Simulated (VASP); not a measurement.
# SnBr2 (P-3m1): band edges, masses and strain, part 2 of 11

The runs below take SnBr2 at its given cell and follow the band edges through several levels. The start is a computed cell from the Materials Project.

VASP 6.6.1, plane waves and PAW; the level of theory is named at each step.

So far: Set-up; Relaxation of the atoms.

### Step 3. Bands on a dense mesh

Level of this step: PBEsol; plane waves and PAW (Sn_d, Br) (VASP).

A dense even mesh and a path are solved together, since either alone can miss a band edge.

INCAR

```
SYSTEM = SnBr2
PREC = Accurate
ENCUT = 400
EDIFF = 1E-06
NELM = 100
ISMEAR = 0
SIGMA = 0.02
LREAL = .FALSE.
ALGO = Normal
GGA = PS
NBANDS = 27
LORBIT = 11
LWAVE = .FALSE.
LCHARG = .FALSE.
KPAR = 4
ISIF = 2
```

POSCAR

```
SnBr2
1.0
    4.3298098040      0.0000000000      0.0000000000
   -2.1649049020      3.7497252830      0.0000000000
    0.0000000000      0.0000000000      6.5599050000
Sn Br
1 2
Direct
    0.0000000000      0.0000000000      0.5000000000
    0.6666666670      0.3333333330      0.2505099440
    0.3333333330      0.6666666670      0.7494900560
```

KPOINTS

```
Automatic mesh
0
Gamma
10 10 6
0 0 0
```

KPOINTS_OPT

```
Line mode
24
Line-mode
Reciprocal
  0.00000000   0.00000000   0.00000000 GAMMA
  0.50000000   0.00000000   0.00000000 M

  0.50000000   0.00000000   0.00000000 M
  0.33333333   0.33333333   0.00000000 K

  0.33333333   0.33333333   0.00000000 K
  0.00000000   0.00000000   0.00000000 GAMMA

  0.00000000   0.00000000   0.00000000 GAMMA
  0.00000000   0.00000000   0.50000000 A

  0.00000000   0.00000000   0.50000000 A
  0.50000000   0.00000000   0.50000000 L

  0.50000000   0.00000000   0.50000000 L
  0.33333333   0.33333333   0.50000000 H

  0.33333333   0.33333333   0.50000000 H
  0.00000000   0.00000000   0.50000000 A

  0.50000000   0.00000000   0.50000000 L
  0.50000000   0.00000000   0.00000000 M

  0.33333333   0.33333333   0.00000000 K
  0.33333333   0.33333333   0.50000000 H
```

The projector-augmented-wave data sets are Sn_d and Br (PBE family, release 64).

Run with:

```
$ mpirun -np 4 vasp_std
```

Log:

```text
[banner, memory and clock lines left out]
running    4 mpi-ranks, on    1 nodes
 distrk:  each k-point on    1 cores,    4 groups
 distr:  one band on    1 cores,    1 groups

 POSCAR found type information on POSCAR SnBr
 POSCAR found :  2 types and       3 ions
 [... a notice as in an earlier step ...]

 LDA part: xc-table for (Slater+PW92), standard interpolation
 POSCAR, INCAR and KPOINTS ok, starting setup
 FFT: planning ... GRIDC
 FFT: planning ... GRID_SOFT
 FFT: planning ... GRID
 WAVECAR not read
 entering main loop
       N       E                     dE             d eps       ncg     rms          rms(c)
DAV:   1     0.221278392927E+03    0.22128E+03   -0.10870E+04  3981   0.920E+02
DAV:   2     0.194383847149E+02   -0.20184E+03   -0.18762E+03  4170   0.279E+02
DAV:   3    -0.944748353207E+01   -0.28886E+02   -0.28467E+02  4744   0.982E+01
DAV:   4    -0.103970871007E+02   -0.94960E+00   -0.94824E+00  4687   0.203E+01
DAV:   5    -0.104167330640E+02   -0.19646E-01   -0.19644E-01  5313   0.298E+00    0.470E+00
DAV:   6    -0.101530589150E+02    0.26367E+00   -0.54228E-01  5532   0.371E+00    0.266E+00
DAV:   7    -0.101442890577E+02    0.87699E-02   -0.16105E-01  4420   0.152E+00    0.992E-01
DAV:   8    -0.101456804564E+02   -0.13914E-02   -0.19538E-02  4619   0.917E-01    0.137E-01
DAV:   9    -0.101456973760E+02   -0.16920E-04   -0.23716E-03  4870   0.284E-01    0.771E-02
DAV:  10    -0.101458153235E+02   -0.11795E-03   -0.26375E-04  4332   0.787E-02    0.400E-02
DAV:  11    -0.101458563793E+02   -0.41056E-04   -0.83471E-05  4526   0.495E-02    0.104E-02
DAV:  12    -0.101458560479E+02    0.33137E-06   -0.87299E-06  4675   0.164E-02
   1 F= -.10145856E+02 E0= -.10145856E+02  d E =-.331281E-21
 Start KPOINTS_OPT (optional k-point list driver)
k-point batch [1-72\216]
       N       E                     dE             ncg
DAV:   1    -0.253603094115E+04   -0.37877E+05     4026
DAV:   2    -0.169702142856E+05   -0.14434E+05     4232
DAV:   3    -0.190751678340E+05   -0.21050E+04     4650
DAV:   4    -0.191462746600E+05   -0.71107E+02     4817
DAV:   5    -0.191477530763E+05   -0.14784E+01     5285
DAV:   6    -0.191477963680E+05   -0.43292E-01     4840
DAV:   7    -0.191477995690E+05   -0.32010E-02     6036
DAV:   8    -0.191477995833E+05   -0.14273E-04     4240
DAV:   9    -0.191477995837E+05   -0.39857E-06     3565
[...]
k-point batch [145-216\216]
       N       E                     dE             ncg
DAV:   1    -0.265118981405E+04   -0.50693E+05     4028
DAV:   2    -0.170939873525E+05   -0.14443E+05     4233
DAV:   3    -0.191562695771E+05   -0.20623E+04     4789
DAV:   4    -0.192238230637E+05   -0.67553E+02     4628
DAV:   5    -0.192252539378E+05   -0.14309E+01     5424
DAV:   6    -0.192252958192E+05   -0.41881E-01     4946
DAV:   7    -0.192252988833E+05   -0.30641E-02     6187
DAV:   8    -0.192252988956E+05   -0.12351E-04     4274
DAV:   9    -0.192252988961E+05   -0.43734E-06     3755
```

Wall time 37 s (4 MPI ranks of Intel Xeon 6975P-C (Granite Rapids), shared host); peak memory 1.3 GiB.

From OUTCAR (step 3):

```text
The static configuration has the point symmetry D_3d.

 Found     72 irreducible k-points:

   k-points           NKPTS =     72   k-points in BZ     NKDIM =     72   number of bands    NBANDS=     27

   NELECT =      28.0000    total number of electrons

 E-fermi :   1.3593

 k-point     1 :       0.0000    0.0000    0.0000
  band No.  band energies     occupation
    ...
     10      -0.6109      2.00000
     11      -0.5597      2.00000
     12      -0.5597      2.00000
     13      -0.1357      2.00000
     14       0.0847      2.00000
     15       3.2435      0.00000
     16       4.7370      0.00000
     17       4.7370      0.00000
     18       7.8832      0.00000
     19       9.4837      0.00000
    ...

 k-point     2 :       0.1000   -0.0000    0.0000
  band No.  band energies     occupation
    ...
     10      -0.8266      2.00000
     11      -0.7190      2.00000
     12      -0.4301      2.00000
     13      -0.1372      2.00000
     14       0.5133      2.00000
     15       3.5095      0.00000
     16       4.5095      0.00000
     17       4.8208      0.00000
     18       8.2391      0.00000
     19       8.8470      0.00000
    ...

  Total       -0.2698141     -0.2698141     -0.0905612      0.0000000     -0.0000000      0.0000000
  in kB       -4.0589097     -4.0589097     -1.3623442      0.0000000     -0.0000000      0.0000000
  external PRESSURE =      -3.1600546 kB  Pullay stress =       0.0000000 kB

 POSITION                                       TOTAL-FORCE (eV/Angst)
 -----------------------------------------------------------------------------------
      0.00000      0.00000      3.27995        -0.000000      0.000000      0.000000
      2.16490      1.24991      1.64332         0.000000     -0.000000      0.000582
     -0.00000      2.49982      4.91658        -0.000000      0.000000     -0.000582
 -----------------------------------------------------------------------------------
    total drift:                               -0.000000     -0.000000      0.000000

  FREE ENERGIE OF THE ION-ELECTRON SYSTEM (eV)
  ---------------------------------------------------
  free  energy   TOTEN  =       -10.1458560479 eV

  energy  without entropy=      -10.1458560479  energy(sigma->0) =      -10.14585605

[... 6 parts as in an earlier step ...]

[... 7 further parts left out ...]
```

This step gave:

- SCF cycles: 12
- bands: 27
- irreducible k-points: 72
- Fermi energy: 1.359 eV
- pressure: -0.3160 GPa
- least gap on mesh and path: 1.752 eV
- least direct gap on mesh and path: 2.056 eV
- valence top at k: 0.3333, 0.3333, 0.5

Electronic bands along the path, in eV, zero at the valence-band top; v1 is the highest filled band, c1 the lowest empty one:

| point | v4 | v3 | v2 | v1 | c1 | c2 | c3 | c4 |
| --- | --- | --- | --- | --- | --- | --- | --- | --- |
| Γ | -1.83 | -1.83 | -1.40 | -1.18 | 1.98 | 3.47 | 3.47 | 6.62 |
| 0.48 of the way | -2.47 | -1.63 | -1.50 | -0.28 | 2.58 | 3.50 | 3.82 | 6.44 |
| M | -2.82 | -1.90 | -1.67 | -0.50 | 2.71 | 4.02 | 4.67 | 5.58 |
| 0.48 of the way | -2.80 | -1.99 | -1.93 | -0.38 | 3.29 | 4.09 | 4.59 | 5.93 |
| K | -2.95 | -2.10 | -2.10 | -0.34 | 4.14 | 4.14 | 4.41 | 6.69 |
| 0.52 of the way | -2.10 | -2.04 | -1.50 | -0.22 | 3.10 | 3.20 | 4.01 | 6.55 |
| Γ | -1.83 | -1.83 | -1.40 | -1.18 | 1.98 | 3.47 | 3.47 | 6.62 |
| 0.48 of the way | -1.92 | -1.77 | -1.77 | -0.64 | 1.88 | 3.42 | 3.42 | 6.92 |
| A | -1.95 | -1.73 | -1.73 | -0.30 | 1.75 | 3.35 | 3.35 | 7.48 |
| 0.48 of the way | -2.19 | -2.01 | -1.77 | -0.36 | 2.72 | 3.81 | 3.86 | 6.54 |
| L | -2.39 | -1.87 | -1.81 | -0.65 | 2.93 | 4.17 | 4.27 | 6.19 |
| 0.48 of the way | -2.76 | -1.73 | -1.63 | -0.31 | 3.25 | 3.90 | 4.21 | 6.67 |
| H | -3.18 | -1.59 | -1.59 | 0.00 | 3.55 | 3.55 | 4.29 | 7.72 |
| 0.52 of the way | -2.29 | -1.85 | -1.80 | -0.27 | 2.97 | 3.64 | 4.06 | 6.60 |
| A | -1.95 | -1.73 | -1.73 | -0.30 | 1.75 | 3.35 | 3.35 | 7.48 |
| jump to L | -2.39 | -1.87 | -1.81 | -0.65 | 2.93 | 4.17 | 4.27 | 6.19 |
| 0.52 of the way | -2.66 | -1.76 | -1.76 | -0.63 | 2.83 | 4.14 | 4.43 | 5.85 |
| M | -2.82 | -1.90 | -1.67 | -0.50 | 2.71 | 4.02 | 4.67 | 5.58 |
| jump to K | -2.95 | -2.10 | -2.10 | -0.34 | 4.14 | 4.14 | 4.41 | 6.69 |
| 0.52 of the way | -3.08 | -1.81 | -1.81 | -0.16 | 3.82 | 3.82 | 4.35 | 7.05 |
| H | -3.18 | -1.59 | -1.59 | 0.00 | 3.55 | 3.55 | 4.29 | 7.72 |

Of the projections kept (Sn, Br), the largest for each band there; the rest of the weight can lie on other orbitals:

```
point       v4       v3       v2       v1       c1       c2       c3       c4
    Γ  Br 0.97  Br 0.97  Br 0.95  Br 0.68  Sn 0.78  Sn 0.80  Sn 0.80  Br 0.55
    M  Br 0.87  Br 0.96  Br 0.97  Br 0.67  Sn 0.66  Sn 0.68  Sn 0.53  Br 0.63
    K  Br 0.81  Br 0.98  Br 0.98  Br 0.68  Sn 0.52  Sn 0.52  Sn 0.61  Br 0.77
    Γ  Br 0.97  Br 0.97  Br 0.95  Br 0.68  Sn 0.78  Sn 0.80  Sn 0.80  Br 0.55
    A  Br 0.91  Br 0.97  Br 0.97  Br 0.72  Sn 0.81  Sn 0.82  Sn 0.82  Br 0.61
    L  Br 0.85  Br 0.97  Br 0.95  Br 0.67  Sn 0.54  Sn 0.64  Sn 0.65  Br 0.58
```

At this level the gap is 1.75 eV.

On this path the gap is indirect, 1.75 eV, with the valence top at H and the conduction bottom at A. The least direct gap is 2.06 eV.

### Step 4. Effective masses

Masses follow from the curvature at each edge; two step lengths test the parabola and the numerical noise.

INCAR

```
SYSTEM = SnBr2
PREC = Accurate
ENCUT = 400
EDIFF = 1E-08
NELM = 100
ISMEAR = 0
SIGMA = 0.02
LREAL = .FALSE.
ALGO = Normal
GGA = PS
NBANDS = 20
LORBIT = 11
LWAVE = .FALSE.
LCHARG = .FALSE.
KPAR = 4
```

POSCAR is that of step 3.

KPOINTS

```
Automatic mesh
0
Gamma
8 8 4
0 0 0
```

KPOINTS_OPT

```
points round the band edges
26
Reciprocal
  0.3333333300   0.3333333300   0.5000000000 1
  0.0000000000   0.0000000000   0.5000000000 1
  0.3278204449   0.3360897725   0.5000000000 1
  0.3388462151   0.3305768875   0.5000000000 1
  0.3333333300   0.3285590315   0.5000000000 1
  0.3333333300   0.3381076285   0.5000000000 1
  0.3333333300   0.3333333300   0.4916476695 1
  0.3333333300   0.3333333300   0.5083523305 1
  0.3126600110   0.3436699895   0.5000000000 1
  0.3540066490   0.3229966705   0.5000000000 1
  0.3333333300   0.3154297106   0.5000000000 1
  0.3333333300   0.3512369494   0.5000000000 1
  0.3333333300   0.3333333300   0.4686787608 1
  0.3333333300   0.3333333300   0.5313212392 1
 -0.0055128851   0.0027564425   0.5000000000 1
  0.0055128851  -0.0027564425   0.5000000000 1
  0.0000000000  -0.0047742985   0.5000000000 1
  0.0000000000   0.0047742985   0.5000000000 1
  0.0000000000   0.0000000000   0.4916476695 1
  0.0000000000   0.0000000000   0.5083523305 1
 -0.0206733190   0.0103366595   0.5000000000 1
  0.0206733190  -0.0103366595   0.5000000000 1
  0.0000000000  -0.0179036194   0.5000000000 1
  0.0000000000   0.0179036194   0.5000000000 1
  0.0000000000   0.0000000000   0.4686787608 1
  0.0000000000   0.0000000000   0.5313212392 1
```

Run with:

```
$ mpirun -np 4 vasp_std
```

Log:

```text
[... set-up lines as in an earlier step ...]
 entering main loop
       N       E                     dE             d eps       ncg     rms          rms(c)
DAV:   1     0.214135658185E+03    0.21414E+03   -0.11620E+04  1412   0.123E+03
DAV:   2     0.147524665955E+02   -0.19938E+03   -0.19127E+03  1608   0.315E+02
DAV:   3    -0.966917237493E+01   -0.24422E+02   -0.24154E+02  1708   0.113E+02
DAV:   4    -0.103990977633E+02   -0.72993E+00   -0.72886E+00  1600   0.232E+01
DAV:   5    -0.104166822243E+02   -0.17584E-01   -0.17583E-01  1776   0.364E+00    0.469E+00
DAV:   6    -0.101531630285E+02    0.26352E+00   -0.65692E-01  1872   0.501E+00    0.264E+00
DAV:   7    -0.101442131369E+02    0.89499E-02   -0.17928E-01  1792   0.208E+00    0.101E+00
DAV:   8    -0.101455928661E+02   -0.13797E-02   -0.21740E-02  1704   0.122E+00    0.136E-01
DAV:   9    -0.101456423524E+02   -0.49486E-04   -0.21964E-03  1592   0.332E-01    0.819E-02
DAV:  10    -0.101457841370E+02   -0.14178E-03   -0.27682E-04  1528   0.920E-02    0.369E-02
DAV:  11    -0.101458231007E+02   -0.38964E-04   -0.73975E-05  1588   0.577E-02    0.623E-03
DAV:  12    -0.101458246254E+02   -0.15246E-05   -0.90424E-06  1652   0.191E-02    0.353E-03
DAV:  13    -0.101458249648E+02   -0.33946E-06   -0.71969E-07  1784   0.467E-03    0.165E-03
DAV:  14    -0.101458252130E+02   -0.24818E-06   -0.47513E-07  1508   0.475E-03    0.630E-04
DAV:  15    -0.101458252263E+02   -0.13280E-07   -0.51625E-08  1656   0.159E-03    0.286E-04
DAV:  16    -0.101458252358E+02   -0.95561E-08   -0.64321E-09  1116   0.628E-04
   1 F= -.10145825E+02 E0= -.10145825E+02  d E =-.214676E-12
 Start KPOINTS_OPT (optional k-point list driver)
k-point batch [1-26\26]
       N       E                     dE             ncg
DAV:   1    -0.577840631814E+03   -0.14418E+05     1044
DAV:   2    -0.576812309794E+04   -0.51903E+04     1236
DAV:   3    -0.640408715490E+04   -0.63596E+03     1240
DAV:   4    -0.642540130037E+04   -0.21314E+02     1236
DAV:   5    -0.642594352931E+04   -0.54223E+00     1340
DAV:   6    -0.642595986969E+04   -0.16340E-01     1304
DAV:   7    -0.642596081058E+04   -0.94089E-03     1476
DAV:   8    -0.642596081657E+04   -0.59933E-05     1336
DAV:   9    -0.642596081683E+04   -0.25207E-06     1140
DAV:  10    -0.642596081684E+04   -0.13705E-07      808
DAV:  11    -0.642596081684E+04   -0.19354E-08      768
```

Wall time 11 s (4 MPI ranks); peak memory 0.94 GiB; 40 s of CPU time.

Parts of OUTCAR (step 4):

```text
The static configuration has the point symmetry D_3d.

 Found     35 irreducible k-points:

   NELECT =      28.0000    total number of electrons

 E-fermi :   1.2847

 k-point     1 :       0.0000    0.0000    0.0000
  band No.  band energies     occupation
    ...
     10      -0.6109      2.00000
     11      -0.5597      2.00000
     12      -0.5597      2.00000
     13      -0.1356      2.00000
     14       0.0848      2.00000
     15       3.2438      0.00000
     16       4.7371      0.00000
     17       4.7371      0.00000
     18       7.8838      0.00000
     19       9.4843      0.00000
    ...

 k-point     2 :       0.1250    0.0000    0.0000
  band No.  band energies     occupation
    ...
     10      -0.8943      2.00000
     11      -0.8114      2.00000
     12      -0.4074      2.00000
     13      -0.1445      2.00000
     14       0.6457      2.00000
     15       3.6266      0.00000
     16       4.4402      0.00000
     17       4.8631      0.00000
     18       8.3585      0.00000
     19       8.6363      0.00000
    ...

  Total       -0.2707923     -0.2707923     -0.0920160      0.0000000     -0.0000000      0.0000000
  in kB       -4.0736252     -4.0736252     -1.3842291      0.0000000     -0.0000000      0.0000000
  external PRESSURE =      -3.1771598 kB  Pullay stress =       0.0000000 kB

 POSITION                                       TOTAL-FORCE (eV/Angst)
 -----------------------------------------------------------------------------------
      0.00000      0.00000      3.27995        -0.000000      0.000000     -0.000000
      2.16490      1.24991      1.64332         0.000000     -0.000000     -0.000045
     -0.00000      2.49982      4.91658        -0.000000      0.000000      0.000045
 -----------------------------------------------------------------------------------
    total drift:                               -0.000000     -0.000000      0.000000

  FREE ENERGIE OF THE ION-ELECTRON SYSTEM (eV)
  ---------------------------------------------------
  free  energy   TOTEN  =       -10.1458252358 eV

  energy  without entropy=      -10.1458252358  energy(sigma->0) =      -10.14582524

[... 9 parts as in an earlier step ...]

[... 5 further parts left out ...]
```

Numbers from this step:

```
SCF cycles           : 16
bands                : 20
irreducible k-points : 35
Fermi energy         : 1.285 eV
pressure             : -0.3177 GPa
```

Central differences; holes have negative curvature. Effective masses along the Cartesian axes:

| edge | band from the gap | direction | step (Å⁻¹) | mass (electron masses) |
| --- | --- | --- | --- | --- |
| VBM | -1 | x | 0.008 | -0.8541 |
| VBM | -1 | y | 0.008 | -0.8541 |
| VBM | -1 | z | 0.008 | -1.076 |
| VBM | -1 | x | 0.03 | -0.8724 |
| VBM | -1 | y | 0.03 | -0.872 |
| VBM | -1 | z | 0.03 | -1.079 |
| CBM | 1 | x | 0.008 | 0.2989 |
| CBM | 1 | y | 0.008 | 0.2989 |
| CBM | 1 | z | 0.008 | 1.383 |
| CBM | 1 | x | 0.03 | 0.3004 |
| CBM | 1 | y | 0.03 | 0.3004 |
| CBM | 1 | z | 0.03 | 1.391 |

The run ends at a pressure of -0.32 GPa.

(Continued in part 3 of 11.)

[Lines on the potential files, build, host, timing and source positions are cut from VASP's logs without a mark.]

[Logs are printed without paths, hosts, clocks, repeated set-up lines and the standing remarks that a program may print on its own settings, such as how far it seeks lower states.]

[Hosts, paths, dates, database ids (printed as entryN), source tags and the programs' standing remarks are cut or masked in the printed files.]

[In band tables of VASP the shares of atoms and orbitals are scaled to a sum of 1 inside the atoms' spheres.]

[Gaps and slopes under strain along one axis are those of the sampled path and mesh points; where strain splits equal valleys, another of them can be the edge.]
